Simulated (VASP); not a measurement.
Set up this calculation in VASP 6.6.1, as the native input.

```
Task                   : work function
Functional             : PBE
Potentials or basis    : VASP PAW PBE potentials, release 64 (Nb_sv, Ir)
Cutoff                 : 520 eV
k mesh                 : 9 × 9 × 1
Occupations            : fermi-dirac, width 0.05 eV
Spin                   : no spin polarisation
Dipole correction      : yes
Further INCAR settings : ALGO = Normal; EDIFF = 1e-07; EFIELD = 0.1
```

The structure of Nb4Ir3 lies in POSCAR:

```
Nb4Ir3
1.0
    2.8480000000      0.0000000000      0.0000000000
    0.0000000000      2.8480000000      0.0000000000
    0.0000000000      0.0000000000     26.5890000000
Nb Ir
4 3
Direct
    0.5000000000      0.5000000000      0.2820715333
    0.5000000000      0.5000000000      0.4273571778
    0.5000000000      0.5000000000      0.5726428222
    0.5000000000      0.5000000000      0.7179284667
    0.0000000000      0.0000000000      0.3547143556
    0.0000000000      0.0000000000      0.5000000000
    0.0000000000      0.0000000000      0.6452856444
```

One way to write it, as run:

INCAR

```
SYSTEM = Nb4Ir3
  ALGO = Normal
  DIPOL = 0.5 0.5 0.500
  EDIFF = 1E-7
  EFIELD = 0.1
  ENCUT = 520
  GGA = PE
  IDIPOL = 3
  ISIF = 2
  ISMEAR = -1
  LASPH = .True.
  LCHARG = .False.
  LDIPOL = .True.
  LREAL = .False.
  LVACPOTAV = .True.
  LVHAR = .True.
  LWAVE = .False.
  NELM = 80
  PREC = Accurate
  SIGMA = 0.05
```

KPOINTS

```
k-points
0
Gamma
  9 9 1
  0 0 0
```

Potentials or basis: VASP PAW PBE potentials, release 64 (Nb_sv, Ir).

Launch:

```console
$ cat potpaw_PBE.64/Nb_sv/POTCAR potpaw_PBE.64/Ir/POTCAR > POTCAR
$ mpirun -np 1 vasp_std > vasp.out
```

Results of the run:

The largest force is 0.636 eV/Å, the band gap on the k mesh is none (metal or under the smearing width) and the work function of the upper face is 4.32 eV. The work function of the lower face is 5.12 eV.

Run time: 7.9 min on 1 thread of Intel(R) Xeon(R) 6975P-C (Granite Rapids) (shared host), peak memory 0.39 GiB.
